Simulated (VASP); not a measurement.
Input of a VASP 6.6.1 run:

Contents of INCAR:

```
SYSTEM = Ag4Bi3S4Cl8
PREC     = Accurate       ! precision mode
ENCUT    = 520            ! plane-wave cutoff, eV
EDIFF    = 1E-6           ! SCF threshold, eV
ISMEAR   = -1             ! smearing method
SIGMA    = 0.05           ! smearing width, eV
LREAL    = Auto         
LASPH    = .TRUE.         ! aspherical terms in the spheres
NELM     = 100            ! most SCF steps
ALGO     = Fast           ! electronic algorithm
ISIF     = 2              ! what is computed and relaxed
LWAVE    = .FALSE.        ! write WAVECAR
LCHARG   = .FALSE.        ! write CHGCAR
GGA      = PE             ! functional
NBANDS   = 100            ! bands
```

Contents of KPOINTS:

```
regular mesh
0
G
  2 2 2
  0 0 0
```

File POSCAR:

```
Ag4Bi3S4Cl8
1.0
    7.9637200000      0.0000000000      0.0000000000
    1.9909300000     -6.8747500000      0.0000000000
    0.0000000000      0.0000000000     -8.8481320000
Cl Bi Ag S
8 3 4 4
Direct
    0.1065529585      0.3472889923      0.4371770222
    0.3206653589      0.6142028437      0.9241687398
    0.3192621580      0.6163358668      0.5749158127
    0.1055984046      0.3473617222      0.0611096218
    0.6852170963      0.3635064548      0.4398888941
    0.8197804350      0.7982732463      0.9361427926
    0.8202556579      0.7988892687      0.5620537759
    0.6854166811      0.3605864941      0.0616406943
    0.3883604183      0.5200074185      0.2498486686
    1.0621370737      0.5269942907      0.7496583460
    0.8442094882      0.5834559802      0.2497437877
    0.0706920172     -0.0095610749      0.4852755361
    0.0707753069     -0.0102031347      0.0123293821
    0.4522539633     -0.0640208008      0.5162038722
    0.4519734555     -0.0648164661     -0.0182046335
    0.3434556321      0.1173017201      0.7491256912
    0.0798563198      0.8145628568      0.2489253099
    1.0838670913      0.1084849631      0.7489540165
    0.5070937188      0.8292886287      0.2491131461
```

Potentials or basis: VASP PAW PBE potentials, release 64 (Cl, Bi_d, Ag, S).

Run with:

```console
$ cat potpaw_PBE.64/Cl/POTCAR potpaw_PBE.64/Bi_d/POTCAR potpaw_PBE.64/Ag/POTCAR potpaw_PBE.64/S/POTCAR > POTCAR
$ mpirun -np 1 vasp_std > vasp.out
```

Predict the pressure.

1.3 GPa.

Predict the largest force.

0.392 eV/Å.

Predict the band gap on the k mesh.

none (metal or under the smearing width).

Stress tensor (GPa, compression positive):
```
 2.11 -0.34  0.01
-0.34  0.71  0.01
 0.01  0.01  1.04
```

Caveat: the k mesh is coarse (spacing up to 0.46 Å⁻¹), so the values aren't converged; spin-orbit coupling is left out, which moves the levels of the heavy elements; an odd number of electrons without spin polarisation forces a metal; a magnetic or distorted state may lie lower.

The PBE single point behind this (19 atoms in its input) took 7.6 min of wall time on one MPI rank of Intel Xeon Platinum 8488C (Sapphire Rapids). The host was shared with other jobs, which can slow a run.
